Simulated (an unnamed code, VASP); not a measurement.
## C (Diamond): VASP beside the unnamed code

Aim: how closely do two programs agree when they are given the same cell, functional and k mesh? The cell is taken from a series of runs on this material, whose earlier steps may have relaxed, scaled, displaced or heated it; both programs get it as it stands.

Program: the unnamed code. Level of theory: plane waves, with VASP 6.6.1 beside it; PBE. Results are calculated unless marked as measured.

### Step 1. The structure

Symmetry: I4_1/amd, No. 141, tetragonal system. The conventional cell has a = 2.517 Å, b = 2.517 Å, c = 3.714 Å, α = 90.00°, β = 90.00°, γ = 90.00°. Nearest to C lie 4 C at 1.56 Å.

### Step 2. VASP: zone-centre phonons, PBE

Second derivatives magnify differences that forces hide, and they need a tight electronic threshold.

Lines of VASP's logs that name or quote its potential files are left out.

File INCAR:

```
SYSTEM = C
PREC = Accurate
ENCUT = 600
EDIFF = 1E-08
NELM = 120
ISMEAR = 0
SIGMA = 0.01
LREAL = .FALSE.
ALGO = Normal
GGA = PE
NBANDS = 10
LORBIT = 11
LWAVE = .FALSE.
LCHARG = .FALSE.
ISIF = 2
IBRION = 8
LEPSILON = .TRUE.
LASPH = .TRUE.
GGA_COMPAT = .FALSE.
EFERMI = MIDGAP
KPAR = 2
```

File POSCAR:

```
C
1.0
    0.0000000000      1.7799109273      1.8572471522
    1.7799109273      0.0000000000      1.8572471522
    1.7799109273      1.7799109273      0.0000000000
C
2
Direct
    0.5000000000      0.5000000000      0.5000000000
    0.7500000000      0.7500000000      0.7500000000
```

File KPOINTS:

```
Automatic mesh
0
Gamma
12 12 12
0 0 0
```

Potentials, in the order of the species: C (PBE family, release 64).

Command:

```bash
> mpirun -np 2 vasp_std
```

Numbers of over 12 decimals in the logs are rounded to 6 here.

What it wrote:

```text
[banner, memory and clock lines left out]
running    2 mpi-ranks, on    1 nodes
 distrk:  each k-point on    1 cores,    2 groups
 distr:  one band on    1 cores,    1 groups

 POSCAR found type information on POSCAR C
 POSCAR found :  1 types and       2 ions
 LDA part: xc-table for (Slater+PW92), standard interpolation
 POSCAR, INCAR and KPOINTS ok, starting setup
 FFT: planning ... GRIDC
 FFT: planning ... GRID_SOFT
 FFT: planning ... GRID
 WAVECAR not read
 entering main loop
       N       E                     dE             d eps       ncg     rms          rms(c)
DAV:   1     0.347109339332E+01    0.34711E+01   -0.53758E+03  3340   0.866E+02
DAV:   2    -0.182614548356E+02   -0.21733E+02   -0.21106E+02  4550   0.138E+02
DAV:   3    -0.187005350678E+02   -0.43908E+00   -0.43791E+00  3882   0.160E+01
DAV:   4    -0.187015191756E+02   -0.98411E-03   -0.98406E-03  3526   0.846E-01
DAV:   5    -0.187015205256E+02   -0.13499E-05   -0.13499E-05  3700   0.317E-02    0.526E+00
DAV:   6    -0.182765703892E+02    0.42495E+00   -0.23713E-01  3386   0.362E+00    0.313E+00
DAV:   7    -0.181334096313E+02    0.14316E+00   -0.29013E-01  3578   0.407E+00    0.692E-01
DAV:   8    -0.181350475579E+02   -0.16379E-02   -0.72410E-03  3432   0.682E-01    0.420E-02
DAV:   9    -0.181350839821E+02   -0.36424E-04   -0.63941E-05  3924   0.684E-02    0.227E-02
DAV:  10    -0.181351036888E+02   -0.19707E-04   -0.16313E-05  3412   0.384E-02    0.472E-03
DAV:  11    -0.181351037034E+02   -0.14571E-07   -0.19942E-07  4096   0.433E-03    0.647E-04
DAV:  12    -0.181351036578E+02    0.45586E-07   -0.20354E-08  3526   0.152E-03    0.222E-04
DAV:  13    -0.181351036540E+02    0.38415E-08   -0.63200E-10  1862   0.224E-04
   1 F= -.18135104E+02 E0= -.18135104E+02  d E =0.000000E+00
 Linear response reoptimize wavefunctions to high precision
DAV:   1    -0.181351036562E+02   -0.22238E-08   -0.42077E-11  2136   0.692E-05
DAV:   2    -0.181351036562E+02    0.25580E-11   -0.19751E-12  1694   0.133E-05
 Linear response G [H, r] |phi>, progress :
  Direction:   1
       N       E                     dE             d eps       ncg     rms
RMM:   1    -0.331109196930E+02   -0.33111E+02   -0.88779E+00  7653   0.447E+01
RMM:   2    -0.310025449722E+02    0.21084E+01   -0.11105E+00  5151   0.911E+00
RMM:   3    -0.310104576399E+02   -0.79127E-02   -0.42939E-03  5459   0.554E-01
RMM:   4    -0.310105117414E+02   -0.54101E-04   -0.38610E-05  5662   0.450E-02
RMM:   5    -0.310105123222E+02   -0.58086E-06   -0.51980E-07  5643   0.454E-03
RMM:   6    -0.310105123355E+02   -0.13258E-07   -0.68151E-08  5301   0.633E-04
RMM:   7    -0.310105123410E+02   -0.54652E-08   -0.13805E-07  4225   0.229E-04
RMM:   8    -0.310105123448E+02   -0.38816E-08   -0.77539E-08  3999   0.191E-04
 Linear response G [H, r] |phi>, progress :
  Direction:   2
       N       E                     dE             d eps       ncg     rms
RMM:   1    -0.297858168924E+02   -0.29786E+02   -0.45171E+00  7582   0.424E+01
RMM:   2    -0.276592712875E+02    0.21265E+01   -0.85668E-01  5112   0.794E+00
RMM:   3    -0.276624116064E+02   -0.31403E-02   -0.46670E-03  5439   0.485E-01
RMM:   4    -0.276623756627E+02    0.35944E-04   -0.52926E-05  5697   0.402E-02
RMM:   5    -0.276623746431E+02    0.10195E-05   -0.10480E-06  5628   0.402E-03
RMM:   6    -0.276623746020E+02    0.41168E-07   -0.51638E-10  5235   0.570E-04
RMM:   7    -0.276623745990E+02    0.29124E-08    0.20343E-07  4213   0.213E-04
RMM:   8    -0.276623745888E+02    0.10205E-07   -0.36715E-08  3960   0.181E-04
RMM:   9    -0.276623745890E+02   -0.20103E-09   -0.71717E-10  3619   0.179E-04
 Linear response G [H, r] |phi>, progress :
  Direction:   3
       N       E                     dE             d eps       ncg     rms
RMM:   1    -0.306682193364E+02   -0.30668E+02   -0.98996E+00  7501   0.428E+01
RMM:   2    -0.292888214060E+02    0.13794E+01   -0.95600E-01  5097   0.812E+00
RMM:   3    -0.292902607292E+02   -0.14393E-02   -0.40008E-03  5391   0.494E-01
RMM:   4    -0.292902552045E+02    0.55247E-05    0.37323E-04  5585   0.410E-02
RMM:   5    -0.292902883545E+02   -0.33150E-04    0.81398E-05  5548   0.400E-03
RMM:   6    -0.292902956183E+02   -0.72638E-05    0.91835E-06  5111   0.561E-04
RMM:   7    -0.292902965562E+02   -0.93789E-06   -0.81263E-07  4100   0.213E-04
RMM:   8    -0.292902965581E+02   -0.18647E-08    0.17738E-07  3821   0.183E-04
RMM:   9    -0.292902965578E+02    0.25745E-09   -0.65459E-08  3459   0.182E-04
 Linear response to external field (no local field effect), progress :
  Direction:   1
       N       E                     dE             d eps       ncg     rms          rms(c)
RMM:   1    -0.174344759797E+00   -0.17434E+00   -0.64692E-01  7249   0.222E+00
RMM:   2    -0.178712293559E+00   -0.43675E-02   -0.11304E-03  5212   0.274E-01
RMM:   3    -0.178717087237E+00   -0.47937E-05   -0.37417E-06  5235   0.120E-02
RMM:   4    -0.178717110965E+00   -0.23728E-07   -0.16435E-08  5179   0.827E-04
RMM:   5    -0.178717111053E+00   -0.87830E-10   -0.21596E-10  3795   0.575E-05
 change of polarisation eV/A/(eV/A) component  1 :     0.357     0.086     0.125
 dielectric tensor                  component  1 :     6.496     1.329     1.922
 Linear response to external field (no local field effect), progress :
  Direction:   2
[...]
RMM:   1    -0.170935177599E+00   -0.17094E+00   -0.66311E-01  7131   0.220E+00
RMM:   2    -0.175205742429E+00   -0.42706E-02   -0.10369E-03  5142   0.265E-01
RMM:   3    -0.175209876442E+00   -0.41340E-05   -0.30704E-06  5188   0.111E-02
RMM:   4    -0.175209894349E+00   -0.17907E-07   -0.12612E-08  5130   0.770E-04
RMM:   5    -0.175209894412E+00   -0.63026E-10   -0.16714E-10  3683   0.522E-05
 change of polarisation eV/A/(eV/A) component  3 :     0.125    -0.084     0.350
 dielectric tensor                  component  3 :     1.922    -1.290     6.388
 Linear response to external field, progress :
  Direction:   1
       N       E                     dE             d eps       ncg     rms          rms(c)
RMM:   1    -0.154321491682E+00   -0.15432E+00   -0.56134E-01 12466   0.212E+00
RMM:   2    -0.158162115729E+00   -0.38406E-02   -0.98267E-04  8902   0.260E-01    0.720E-01
RMM:   3    -0.157695761360E+00    0.46635E-03   -0.67244E-04  8970   0.203E-01    0.430E-01
RMM:   4    -0.166259362778E+00   -0.85636E-02   -0.10373E-03  8876   0.262E-01    0.396E-02
RMM:   5    -0.167062087255E+00   -0.80272E-03   -0.18241E-05  9009   0.336E-02    0.384E-03
RMM:   6    -0.167093276118E+00   -0.31189E-04   -0.15052E-07  9377   0.365E-03    0.208E-03
RMM:   7    -0.167114502814E+00   -0.21227E-04   -0.13390E-07  9090   0.359E-03    0.133E-04
RMM:   8    -0.167114885105E+00   -0.38229E-06   -0.24259E-10  8433   0.123E-04    0.410E-05
RMM:   9    -0.167114940384E+00   -0.55279E-07   -0.12539E-10  7690   0.843E-05    0.189E-06
 change of polarisation eV/A/(eV/A) component  1 :     0.310     0.041     0.103
 dielectric tensor                  component  1 :     5.760     0.627     1.587
 Linear response to external field, progress :
  Direction:   2
       N       E                     dE             d eps       ncg     rms          rms(c)
RMM:   1    -0.154321489306E+00   -0.15432E+00   -0.56134E-01 12466   0.212E+00
RMM:   2    -0.158162110800E+00   -0.38406E-02   -0.98277E-04  8902   0.260E-01    0.720E-01
RMM:   3    -0.157695607226E+00    0.46650E-03   -0.67241E-04  8971   0.203E-01    0.430E-01
RMM:   4    -0.166259325062E+00   -0.85637E-02   -0.10372E-03  8875   0.262E-01    0.396E-02
RMM:   5    -0.167062108885E+00   -0.80278E-03   -0.18232E-05  9008   0.336E-02    0.384E-03
RMM:   6    -0.167093273680E+00   -0.31165E-04   -0.15058E-07  9373   0.365E-03    0.208E-03
RMM:   7    -0.167114502178E+00   -0.21228E-04   -0.13384E-07  9098   0.359E-03    0.133E-04
RMM:   8    -0.167114883361E+00   -0.38118E-06   -0.20492E-10  8436   0.123E-04    0.410E-05
RMM:   9    -0.167114939648E+00   -0.56287E-07   -0.76553E-11  7669   0.844E-05    0.190E-06
 change of polarisation eV/A/(eV/A) component  2 :     0.041     0.310     0.000
 dielectric tensor                  component  2 :     0.628     5.760     0.002
 Linear response to external field, progress :
  Direction:   3
       N       E                     dE             d eps       ncg     rms          rms(c)
RMM:   1    -0.170935177599E+00   -0.17094E+00   -0.66311E-01  7131   0.220E+00
RMM:   2    -0.175205742429E+00   -0.42706E-02   -0.10369E-03  5142   0.265E-01    0.777E-01
RMM:   3    -0.174683901743E+00    0.52184E-03   -0.67556E-04  5161   0.206E-01    0.462E-01
RMM:   4    -0.184348145598E+00   -0.96642E-02   -0.10911E-03  5161   0.271E-01    0.355E-02
RMM:   5    -0.185032620322E+00   -0.68447E-03   -0.16642E-05  5218   0.321E-02    0.375E-03
RMM:   6    -0.185064636809E+00   -0.32016E-04   -0.14653E-07  5395   0.358E-03    0.202E-03
RMM:   7    -0.185082826143E+00   -0.18189E-04   -0.12834E-07  5256   0.349E-03    0.142E-04
RMM:   8    -0.185083351798E+00   -0.52565E-06   -0.27188E-10  4812   0.128E-04    0.437E-05
RMM:   9    -0.185083320146E+00    0.31652E-07   -0.13723E-10  4355   0.869E-05    0.199E-06
 change of polarisation eV/A/(eV/A) component  3 :     0.123    -0.083     0.343
 dielectric tensor                  component  3 :     1.899    -1.271     6.267
 Linear response DOF=           2
 Linear response progress:
  Degree of freedom:   1/  2
       N       E                     dE             d eps       ncg     rms          rms(c)
RMM:   1    -0.118895717492E+00   -0.11890E+00   -0.14686E-02 23327   0.204E+00
RMM:   2    -0.110129085191E+00    0.87666E-02   -0.18529E-03 14497   0.389E-01    0.165E-01
RMM:   3    -0.110391619185E+00   -0.26253E-03   -0.12951E-04 14486   0.919E-02    0.924E-02
RMM:   4    -0.111090887834E+00   -0.69927E-03   -0.15490E-04 14327   0.964E-02    0.134E-02
RMM:   5    -0.111031802051E+00    0.59086E-04   -0.15693E-06 15586   0.145E-02    0.997E-04
RMM:   6    -0.111028744708E+00    0.30573E-05    0.27166E-08 15670   0.989E-04    0.511E-04
RMM:   7    -0.111024957121E+00    0.37876E-05    0.27722E-09 15854   0.592E-04    0.753E-05
RMM:   8    -0.111024891711E+00    0.65411E-07   -0.13461E-09 16307   0.101E-04    0.140E-05
RMM:   9    -0.111024745794E+00    0.14592E-06    0.80853E-10 16489   0.340E-05    0.384E-06
RMM:  10    -0.111024755007E+00   -0.92135E-08    0.34922E-10 15015   0.199E-05    0.208E-07
 first order change of Fermi-energy   0.11906E-04
 force on displaced ion       1 direction 1 : -35.045   0.000  -0.000
 Born effective charge ion    1 direction 1 :   0.000   0.000   0.000
 Linear response progress:
  Degree of freedom:   2/  2
       N       E                     dE             d eps       ncg     rms          rms(c)
RMM:   1    -0.117979126275E+00   -0.11798E+00   -0.74929E-05 13270   0.205E+00
RMM:   2    -0.110172780196E+00    0.78063E-02   -0.20575E-03  8541   0.391E-01    0.172E-01
RMM:   3    -0.110405759984E+00   -0.23298E-03   -0.15228E-04  8463   0.980E-02    0.956E-02
RMM:   4    -0.111127355859E+00   -0.72160E-03   -0.17966E-04  8340   0.103E-01    0.134E-02
RMM:   5    -0.111061367666E+00    0.65988E-04   -0.27954E-06  9057   0.146E-02    0.986E-04
RMM:   6    -0.111058867671E+00    0.25000E-05    0.41914E-09  9112   0.919E-04    0.548E-04
RMM:   7    -0.111055324752E+00    0.35429E-05    0.14417E-09  9242   0.531E-04    0.420E-05
RMM:   8    -0.111055506032E+00   -0.18128E-06    0.38477E-10  9507   0.666E-05    0.149E-05
RMM:   9    -0.111055345803E+00    0.16023E-06    0.67848E-10  9557   0.344E-05    0.351E-06
RMM:  10    -0.111055355673E+00   -0.98702E-08    0.27891E-10  8668   0.174E-05    0.375E-07
 first order change of Fermi-energy  -0.74906E+01
 force on displaced ion       1 direction 3 :  -0.000  -0.000 -33.255
 Born effective charge ion    1 direction 3 :   0.000   0.000  -0.000
 Born effective charges drift removed
 Linear response finished
```

Parts of OUTCAR (step 2):

```text
ion  position               nearest neighbor table
   1  0.500  0.500  0.500-   2 1.56   2 1.56   2 1.56   2 1.56
   2  0.750  0.750  0.750-   1 1.56   1 1.56   1 1.56   1 1.56

  LATTYP: Found a body centered tetragonal cell.
 ALAT       =     2.5171741732
 C/A-ratio  =     1.4756604227

 Subroutine GETGRP returns: Found 16 space group operations
 (whereof  8 operations were pure point group operations)

The static configuration has the point symmetry D_2d.
 The point group associated with its full space group is D_4h.

 Found    163 irreducible k-points:

   k-points           NKPTS =    163   k-points in BZ     NKDIM =    163   number of bands    NBANDS=     10

   dimension x,y,z NGX =    24 NGY =   24 NGZ =   20
   dimension x,y,z NGXF=    48 NGYF=   48 NGZF=   40

   ENCUT  =  600.0 eV  44.10 Ry    6.64 a.u.   5.14  5.14  5.03*2*pi/ulx,y,z

   NELECT =       8.0000    total number of electrons

 k-points in reciprocal lattice and weights: Automatic mesh
   0.00000000  0.00000000  0.00000000       0.001
   0.08333333  0.00000000  0.00000000       0.005
   0.16666667  0.00000000  0.00000000       0.005
   0.25000000  0.00000000  0.00000000       0.005
   0.33333333  0.00000000  0.00000000       0.005
   0.41666667  0.00000000  0.00000000       0.005
   0.50000000  0.00000000  0.00000000       0.002
   0.08333333  0.08333333  0.00000000       0.001
   0.16666667  0.08333333  0.00000000       0.005
[...]
-0.33333333  0.16666667  0.50000000       0.002
  -0.25000000  0.25000000  0.50000000       0.001

 average (electrostatic) potential at core
       1 -45.9157       2 -45.9157

  Total       -0.0066036     -0.0066036     -2.9196732      0.0000000      0.0000000      0.0000000
  in kB       -0.8990719     -0.8990719   -397.5104835      0.0000000      0.0000000      0.0000000
  external PRESSURE =    -133.1028757 kB  Pullay stress =       0.0000000 kB

  energy-cutoff  :      600.00
  volume of cell :       11.77
      direct lattice vectors                 reciprocal lattice vectors
     0.000000000  1.779910927  1.857247152    -0.280912934  0.280912934  0.269215650
     1.779910927  0.000000000  1.857247152     0.280912934 -0.280912934  0.269215650
     1.779910927  1.779910927  0.000000000     0.280912934  0.280912934 -0.269215650

 POSITION                                       TOTAL-FORCE (eV/Angst)
 -----------------------------------------------------------------------------------
      1.77991      1.77991      1.85725         0.000000      0.000000      0.000000
      2.66987      2.66987      2.78587        -0.000000     -0.000000     -0.000000
 -----------------------------------------------------------------------------------
    total drift:                                0.000000      0.000000      0.000000

 MACROSCOPIC STATIC DIELECTRIC TENSOR (including local field effects in DFT)
 ------------------------------------------------------
           5.759933     0.000000     0.000000
           0.000000     5.759933     0.000000
           0.000000     0.000000     6.267449
 ------------------------------------------------------

 PIEZOELECTRIC TENSOR (including local field effects)  for field in x, y, z        (C/m^2)
          XX          YY          ZZ          XY          YZ          ZX
  --------------------------------------------------------------------------------
  x     0.00000     0.00000     0.00000     0.00000     0.00000     0.00000
  y     0.00000     0.00000     0.00000     0.00000     0.00000     0.00000
  z     0.00000     0.00000     0.00000     0.00000     0.00000     0.00000

 BORN EFFECTIVE CHARGES (including local field effects) (in |e|, cummulative output)
 ---------------------------------------------------------------------------------
 ion    1
    1     0.00000     0.00000     0.00000
    2     0.00000     0.00000     0.00000
    3     0.00000     0.00000     0.00000
 ion    2
    1     0.00000     0.00000     0.00000
    2     0.00000     0.00000     0.00000
    3     0.00000     0.00000     0.00000

 Eigenvectors and eigenvalues of the dynamical matrix
 ----------------------------------------------------

   1 f  =   37.765137 THz   237.285352 2PiTHz 1259.709364 cm-1   156.183985 meV
             X         Y         Z           dx          dy          dz
      1.779911  1.779911  1.857247    -0.000000   -0.707107   -0.000000
      2.669866  2.669866  2.785871     0.000000    0.707107    0.000000

   2 f  =   37.765137 THz   237.285352 2PiTHz 1259.709364 cm-1   156.183985 meV
             X         Y         Z           dx          dy          dz
      1.779911  1.779911  1.857247     0.707107   -0.000000    0.000000
      2.669866  2.669866  2.785871    -0.707107   -0.000000    0.000000

   3 f  =   36.787887 THz   231.145108 2PiTHz 1227.111808 cm-1   152.142405 meV
             X         Y         Z           dx          dy          dz
      1.779911  1.779911  1.857247     0.000000    0.000000   -0.707107
      2.669866  2.669866  2.785871    -0.000000   -0.000000    0.707107

   4 f  =    0.000000 THz     0.000001 2PiTHz    0.000005 cm-1     0.000001 meV
             X         Y         Z           dx          dy          dz
      1.779911  1.779911  1.857247    -0.695593   -0.116830    0.050015
      2.669866  2.669866  2.785871    -0.695593   -0.116830    0.050015

   5 f/i=    0.000000 THz     0.000002 2PiTHz    0.000011 cm-1     0.000001 meV
             X         Y         Z           dx          dy          dz
      1.779911  1.779911  1.857247     0.060180   -0.057707    0.702174
      2.669866  2.669866  2.785871     0.060180   -0.057707    0.702174

   6 f/i=    0.000001 THz     0.000005 2PiTHz    0.000027 cm-1     0.000003 meV
             X         Y         Z           dx          dy          dz
      1.779911  1.779911  1.857247    -0.111933    0.694997    0.066711
      2.669866  2.669866  2.785871    -0.111933    0.694997    0.066711

 MACROSCOPIC STATIC DIELECTRIC TENSOR IONIC CONTRIBUTION
 ------------------------------------------------------
           0.000000     0.000000     0.000000
           0.000000     0.000000     0.000000
           0.000000     0.000000     0.000000
 ------------------------------------------------------

 ELASTIC MODULI CONTR FROM IONIC RELAXATION (kBar)
 Direction    XX          YY          ZZ          XY          YZ          ZX
 --------------------------------------------------------------------------------
 XX           0.0000      0.0000      0.0000      0.0000      0.0000      0.0000
 YY           0.0000      0.0000      0.0000      0.0000      0.0000      0.0000
 ZZ           0.0000      0.0000      0.0000      0.0000      0.0000      0.0000
 XY           0.0000      0.0000      0.0000     -1.2859     -0.0000     -0.0000
 YZ           0.0000      0.0000      0.0000     -0.0000     -4.5046      0.0000
 ZX           0.0000      0.0000      0.0000     -0.0000      0.0000     -6.5748
 --------------------------------------------------------------------------------

 PIEZOELECTRIC TENSOR IONIC CONTR  for field in x, y, z        (C/m^2)
          XX          YY          ZZ          XY          YZ          ZX
  --------------------------------------------------------------------------------
  x     0.00000     0.00000     0.00000     0.00000     0.00000     0.00000
  y     0.00000     0.00000     0.00000     0.00000     0.00000     0.00000
  z     0.00000     0.00000     0.00000     0.00000     0.00000     0.00000
```

(Part 1 of 2 ends here.)

[Lines on the potential files, build, host, timing and source positions are cut from VASP's logs without a mark.]

[Logs are printed without paths, hosts, clocks, repeated set-up lines and the standing remarks that a program may print on its own settings, such as how far it seeks lower states.]

[Hosts, paths, dates, database ids (printed as entryN), source tags and the programs' standing remarks are cut or masked in the printed files.]

[VASP runs that did not converge can be left out without a line of their own.]
